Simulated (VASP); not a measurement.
# SmCu (Pm-3m) in VASP: further runs

The runs below take SmCu through single point, with PBE.

Everything below comes from runs of VASP 6.6.1. Logs are shortened: lines on timing, memory, paths and dates and some standing lists are left out, and cuts for length are marked.

## 1. The structure

It takes space group Pm-3m (No. 221, cubic). Conventional cell: a = 3.522 Å, b = 3.522 Å, c = 3.522 Å, α = 90.00°, β = 90.00°, γ = 90.00°. Sm (site symmetry m-3m) has 8 Cu at 3.05 Å as nearest neighbours. Cu (site symmetry m-3m) has 8 Sm at 3.05 Å as nearest neighbours.

The cell comes from a database or a generator and needn't be the stable form of this composition.

## 2. Single point, PBE, collinear spin, ferromagnetic start

Contents of INCAR:

```
SYSTEM = SmCu
PREC     = Accurate       ! precision mode
ENCUT    = 460            ! plane-wave cutoff, eV
EDIFF    = 1E-6           ! SCF threshold, eV
ISMEAR   = 1              ! smearing method
SIGMA    = 0.02           ! smearing width, eV
LREAL    = .FALSE.        ! projectors in reciprocal space
LASPH    = .TRUE.         ! aspherical terms in the spheres
NELM     = 100            ! most SCF steps
ALGO     = Normal         ! electronic algorithm
ISIF     = 2              ! what is computed and relaxed
LWAVE    = .FALSE.        ! write WAVECAR
LCHARG   = .FALSE.        ! write CHGCAR
ISPIN    = 2              ! spin polarisation
MAGMOM   = 5 0.6          ! initial moments
LORBIT   = 11             ! projections on sites
LMAXMIX  = 6              ! l up to which the mixer works
GGA      = PE             ! functional
ADDGRID  = .FALSE.
```

Contents of KPOINTS:

```
Automatic mesh
0
G
  14 14 14
  0 0 0
```

Contents of POSCAR:

```
SmCu
1.0
    3.5215754400      0.0000000000      0.0000000000
    0.0000000000      3.5215754400      0.0000000000
    0.0000000000      0.0000000000      3.5215754400
Sm Cu
1 1
Direct
    0.5000000000      0.5000000000      0.5000000000
    0.0000000000      0.0000000000      0.0000000000
```

Potentials or basis: VASP PAW PBE potentials, release 64 (Sm_3, Cu_pv), 4f in core.

Started as:

```bash
cat potpaw_PBE.64/Sm_3/POTCAR potpaw_PBE.64/Cu_pv/POTCAR > POTCAR
mpirun -np 1 vasp_std > vasp.out
```

OUTCAR:

```text
SYSTEM = SmCu
   PREC = Accurate
   ENCUT = 460
   EDIFF = 1E-6
   ISMEAR = 1
   LREAL = .FALSE.
   LASPH = .TRUE.
   NELM = 100
   ISIF = 2
   ISPIN = 2
   LORBIT = 11
   GGA = PE

 Found    120 irreducible k-points:

 Following reciprocal coordinates:
            Coordinates               Weight
  0.000000  0.000000  0.000000      1.000000
  0.071429  0.000000  0.000000      6.000000
  0.142857  0.000000  0.000000      6.000000
  0.214286  0.000000  0.000000      6.000000
  0.285714  0.000000  0.000000      6.000000
  0.357143  0.000000  0.000000      6.000000
   k-points           NKPTS =    120   k-points in BZ     NKDIM =    120   number of bands    NBANDS=     21
   number of dos      NEDOS =    301   number of ions     NIONS =      2
   total plane-waves  NPLWV =  21952
   dimension x,y,z NGX =    28 NGY =   28 NGZ =   28
   dimension x,y,z NGXF=    56 NGYF=   56 NGZF=   56
   ions per type =               1   1
   NGX,Y,Z   is equivalent  to a cutoff of  13.22, 13.22, 13.22 a.u.
   NGXF,Y,Z  is equivalent  to a cutoff of  26.44, 26.44, 26.44 a.u.
 SYSTEM =  SmCu
   PREC   = accura    normal or accurate (medium, high low for compatibility)
   ISTART =      0    job   : 0-new  1-cont  2-samecut
   ICHARG =      2    charge: 1-file 2-atom 10-const
   ISPIN  =      2    spin polarized calculation?
   LNONCOLLINEAR =      F non collinear calculations
   LSORBIT =      F    spin-orbit coupling
   LASPH  =      T    aspherical Exc in radial PAW
   ENCUT  =  460.0 eV  33.81 Ry    5.81 a.u.   6.16  6.16  6.16*2*pi/ulx,y,z
   NELM   =    100;   NELMIN=  2; NELMDL= -5     # of ELM steps
   EDIFF  = 0.1E-05   stopping-criterion for ELM
   LREAL  =      F    real-space projection
   EDIFFG = 0.1E-04   stopping-criterion for IOM
   NSW    =      0    number of steps for IOM
   IBRION =     -1    ionic relax: 0-MD 1-quasi-New 2-CG
   NFREE  =      0    steps in history (QN), initial steepest desc. (CG)
   ISIF   =      2    stress and relaxation
   ISYM   =      2    0-nonsym 1-usesym 2-fastsym
   POTIM  = 0.5000    time-step for ionic-motion
   TEBEG  =    0.0;   TEEND  =   0.0 temperature during run
   PSTRESS=    0.0 pullay stress
   NELECT =      28.0000    total number of electrons
   NUPDOWN=      -1.0000    fix difference up-down
   EMIN   =  10.00;   EMAX   =-10.00  energy-range for DOS
   EFERMI =   0.00;   METHOD = LEGACY
   ISMEAR =     1;   SIGMA  =   0.02  broadening in eV -4-tet -1-fermi 0-gaus
   EFERMI_NEDOS =   21; number of points for ismear=-14 and -15
   IALGO  =     38    algorithm
   IMIX   =      4    mixing-type and parameters
     AMIX     =   0.40;   BMIX     =  1.00
     AMIX_MAG =   1.60;   BMIX_MAG =  1.00
  volume/ion in A,a.u.               =      21.84       147.36
  Fermi-wavevector in a.u.,A,eV,Ry     =   1.411640  2.667612 27.112690  1.992726
  Thomas-Fermi vector in A             =   2.533470
   LORBIT       =     11    0 simple, 1 ext, 2 COOP (PROOUT), +10 PAW based schemes
   GGA     = PE    functional components
   LHFCALC =     F    Hartree Fock is set to
   AEXX    =    0.0000 exact exchange contribution
   IVDW    =     0    specifies the selected vdW correction
   LEPSILON=     F    determine dielectric tensor
   LRPA    =     F    only Hartree local field effects (RPA)
 spin polarized calculation
 Methfessel and Paxton  Order N= 1 SIGMA  =   0.02
  energy-cutoff  :      460.00
  volume of cell :       43.67
 maximum number of plane-waves:       996
 NGX is ok and might be reduce to    28
   NGX = 13   NGY = 13   NGZ = 13

 number of electron      28.0000043 magnetization       0.0006347

 number of electron      28.0000043 magnetization      -0.0001808

 Free energy of the ion-electron system (eV)
  ---------------------------------------------------
  ext. energy  EPLUGINS =         0.00000000
  ---------------------------------------------------
  free energy    TOTEN  =        -8.76989277 eV

  energy without entropy =       -8.76985451  energy(sigma->0) =       -8.76988002

 E-fermi :   4.3813     XC(G=0): -10.8939

 val. band max:        4.3635580764   @ k =   0.2857   0.2857   0.2857
 cond. band min:       4.3875265483   @ k =   0.2857   0.1429   0.1429
 fundamental gap:      0.0239684719
 Fermi energy:         4.3812501281

 spin component 1

 k-point     1 :       0.0000    0.0000    0.0000
  band No.  band energies     occupation
      1     -65.7751      1.00000
      2     -65.7751      1.00000
      3     -65.7751      1.00000
      4     -36.7881      1.00000
      5     -15.9363      1.00000
      6     -15.9363      1.00000
[... 13 lines left out ...]
     20      10.5499      0.00000
     21      10.5499      0.00000

 k-point     2 :       0.0714    0.0000    0.0000
  band No.  band energies     occupation
      1     -65.7752      1.00000
      2     -65.7752      1.00000
      3     -65.7752      1.00000
      4     -36.7858      1.00000
      5     -15.9720      1.00000
      6     -15.9334      1.00000
[... 13 lines left out ...]
     20      11.0990      0.00000
     21      11.0990      0.00000

 k-point     3 :       0.1429    0.0000    0.0000
  band No.  band energies     occupation
      1     -65.7753      1.00000
      2     -65.7752      1.00000
      3     -65.7752      1.00000
      4     -36.7794      1.00000
      5     -16.0704      1.00000
      6     -15.9252      1.00000
[... 13 lines left out ...]
     20      12.0084      0.00000
     21      12.0084      0.00000

 k-point     4 :       0.2143    0.0000    0.0000
  band No.  band energies     occupation
      1     -65.7755      1.00000
      2     -65.7752      1.00000
      3     -65.7752      1.00000
      4     -36.7701      1.00000
      5     -16.2087      1.00000
      6     -15.9134      1.00000
[... 13 lines left out ...]
     20      12.9632      0.00000
     21      12.9632      0.00000

 k-point     5 :       0.2857    0.0000    0.0000
  band No.  band energies     occupation
      1     -65.7756      1.00000
      2     -65.7752      1.00000
      3     -65.7752      1.00000
      4     -36.7598      1.00000
      5     -16.3574      1.00000
      6     -15.9003      1.00000
[... 13 lines left out ...]
     20      13.9248      0.00000
     21      13.9248      0.00000

 k-point     6 :       0.3571    0.0000    0.0000
  band No.  band energies     occupation
      1     -65.7758      1.00000
      2     -65.7752      1.00000
      3     -65.7752      1.00000
      4     -36.7505      1.00000
      5     -16.4873      1.00000
      6     -15.8884      1.00000
[... 13 lines left out ...]
     20      13.4903      0.00000
     21      14.8932      0.00000

 [... further k-points ...]

 spin component 2

 k-point     1 :       0.0000    0.0000    0.0000
  band No.  band energies     occupation
      1     -65.7750      1.00000
      2     -65.7750      1.00000
      3     -65.7750      1.00000
      4     -36.7881      1.00000
      5     -15.9364      1.00000
      6     -15.9364      1.00000
[... 13 lines left out ...]
     20      10.5499      0.00000
     21      10.5499      0.00000

 k-point     2 :       0.0714    0.0000    0.0000
  band No.  band energies     occupation
      1     -65.7750      1.00000
      2     -65.7750      1.00000
      3     -65.7750      1.00000
      4     -36.7859      1.00000
      5     -15.9721      1.00000
      6     -15.9335      1.00000
[... 13 lines left out ...]
     20      11.0989      0.00000
     21      11.0989      0.00000

 k-point     3 :       0.1429    0.0000    0.0000
  band No.  band energies     occupation
      1     -65.7751      1.00000
      2     -65.7750      1.00000
      3     -65.7750      1.00000
      4     -36.7795      1.00000
      5     -16.0705      1.00000
      6     -15.9254      1.00000
[... 13 lines left out ...]
     20      12.0084      0.00000
     21      12.0084      0.00000

 k-point     4 :       0.2143    0.0000    0.0000
  band No.  band energies     occupation
      1     -65.7753      1.00000
      2     -65.7750      1.00000
      3     -65.7750      1.00000
      4     -36.7702      1.00000
      5     -16.2089      1.00000
      6     -15.9136      1.00000
[... 13 lines left out ...]
     20      12.9631      0.00000
     21      12.9631      0.00000

 k-point     5 :       0.2857    0.0000    0.0000
  band No.  band energies     occupation
      1     -65.7754      1.00000
      2     -65.7750      1.00000
      3     -65.7750      1.00000
      4     -36.7599      1.00000
      5     -16.3575      1.00000
      6     -15.9004      1.00000
[... 13 lines left out ...]
     20      13.9247      0.00000
     21      13.9247      0.00000

 k-point     6 :       0.3571    0.0000    0.0000
  band No.  band energies     occupation
      1     -65.7756      1.00000
      2     -65.7750      1.00000
      3     -65.7750      1.00000
      4     -36.7506      1.00000
      5     -16.4874      1.00000
      6     -15.8885      1.00000
[... 13 lines left out ...]
     20      13.4899      0.00000
     21      14.8931      0.00000

 [... further k-points ...]
[... 5 lines left out ...]
  --------------------------------------------------------------------------------------
  -------------------------------------------------------------------------------------
  Total        0.3845073      0.3845073      0.3845073      0.0000000      0.0000000      0.0000000
  in kB       14.1060111     14.1060111     14.1060111      0.0000000      0.0000000      0.0000000
  external PRESSURE =      14.1060111 kB  Pullay stress =       0.0000000 kB

 VOLUME and BASIS-vectors are now :
 -----------------------------------------------------------------------------
  energy-cutoff  :      460.00
  volume of cell :       43.67
      direct lattice vectors                 reciprocal lattice vectors
     3.521575440  0.000000000  0.000000000     0.283963816  0.000000000  0.000000000
     0.000000000  3.521575440  0.000000000     0.000000000  0.283963816  0.000000000
     0.000000000  0.000000000  3.521575440     0.000000000  0.000000000  0.283963816

 POSITION                                       TOTAL-FORCE (eV/Angst)
 -----------------------------------------------------------------------------------
      1.76079      1.76079      1.76079         0.000000      0.000000      0.000000
      0.00000      0.00000      0.00000         0.000000      0.000000      0.000000
 -----------------------------------------------------------------------------------
    total drift:                               -0.000000      0.000000      0.000000

  FREE ENERGIE OF THE ION-ELECTRON SYSTEM (eV)
  ---------------------------------------------------
  free  energy   TOTEN  =        -8.7698927718 eV

  energy  without entropy=       -8.7698545148  energy(sigma->0) =       -8.76988002

 total charge

# of ion       s       p       d       tot
------------------------------------------
    1        2.207   5.919   0.936   9.061
    2        0.368   6.134   8.832  15.333
--------------------------------------------------
tot          2.574  12.053   9.767  24.395

 magnetization (x)

# of ion       s       p       d       tot
------------------------------------------
    1       -0.000  -0.000  -0.000  -0.000
    2        0.000  -0.000   0.000   0.000
--------------------------------------------------
tot          0.000  -0.000  -0.000  -0.000
```

Run time: 96 s. Hardware: 1 thread of Intel Xeon 6975P-C (Granite Rapids), shared host; peak memory 0.28 GiB.

These settings aren't checked as converged: the numbers below hold their error.

Results:

- Free energy: -8.7699 eV
- Pressure: 1.4 GPa
- Band gap on the k mesh: none (metal or under the smearing width)
- Net moment: 0.00 μB per cell
- Valence electrons inside the program's atomic spheres: Sm 9.06; Cu 15.33

Caveat: the cutoff is under 1.25 times the usual one of these potentials, so pressure, stress and relaxed cells hold a basis-set (Pulay) error; the magnetic or orbital state may not be the lowest; spin-orbit coupling is left out, which moves the levels of the heavy elements; the 4f electrons are frozen in the core as for a trivalent ion, so they carry no moment and show no levels.

## 3. Single point, PBE, collinear spin, ferromagnetic start

INCAR: that of step 2 with these lines changed.

```diff
@@ -1,3 +1,3 @@
 SYSTEM = SmCu
-PREC     = Accurate       ! precision mode
+PREC     = Low            ! precision mode
 ENCUT    = 460            ! plane-wave cutoff, eV
@@ -5,3 +5,3 @@
 ISMEAR   = 1              ! smearing method
-SIGMA    = 0.02           ! smearing width, eV
+SIGMA    = 0.15           ! smearing width, eV
 LREAL    = .FALSE.        ! projectors in reciprocal space
```

KPOINTS is that of step 2.

POSCAR is that of step 2.

Potentials or basis: VASP PAW PBE potentials, release 64 (Sm_3, Cu_pv), 4f in core.

Started as:

```bash
cat potpaw_PBE.64/Sm_3/POTCAR potpaw_PBE.64/Cu_pv/POTCAR > POTCAR
mpirun -np 1 vasp_std > vasp.out
```

Run time: 38 s. Hardware: 1 thread of Intel Xeon 6975P-C (Granite Rapids), shared host; peak memory 0.23 GiB.

The run converged, but some of its settings lie outside the range that counts as converged, so its numbers aren't taken as properties of the crystal.

What came out:

* Free energy: -8.7705 eV
* Pressure: 1.5 GPa
* Band gap on the k mesh: none (metal or under the smearing width)
* Net moment: 0.00 μB per cell
* Valence electrons inside the program's atomic spheres: Sm 9.06; Cu 15.33

Caveat: the cutoff is under 1.25 times the usual one of these potentials, so pressure, stress and relaxed cells hold a basis-set (Pulay) error; the magnetic or orbital state may not be the lowest; spin-orbit coupling is left out, which moves the levels of the heavy elements; the 4f electrons are frozen in the core as for a trivalent ion, so they carry no moment and show no levels.

(Part 1 of 3 ends here.)
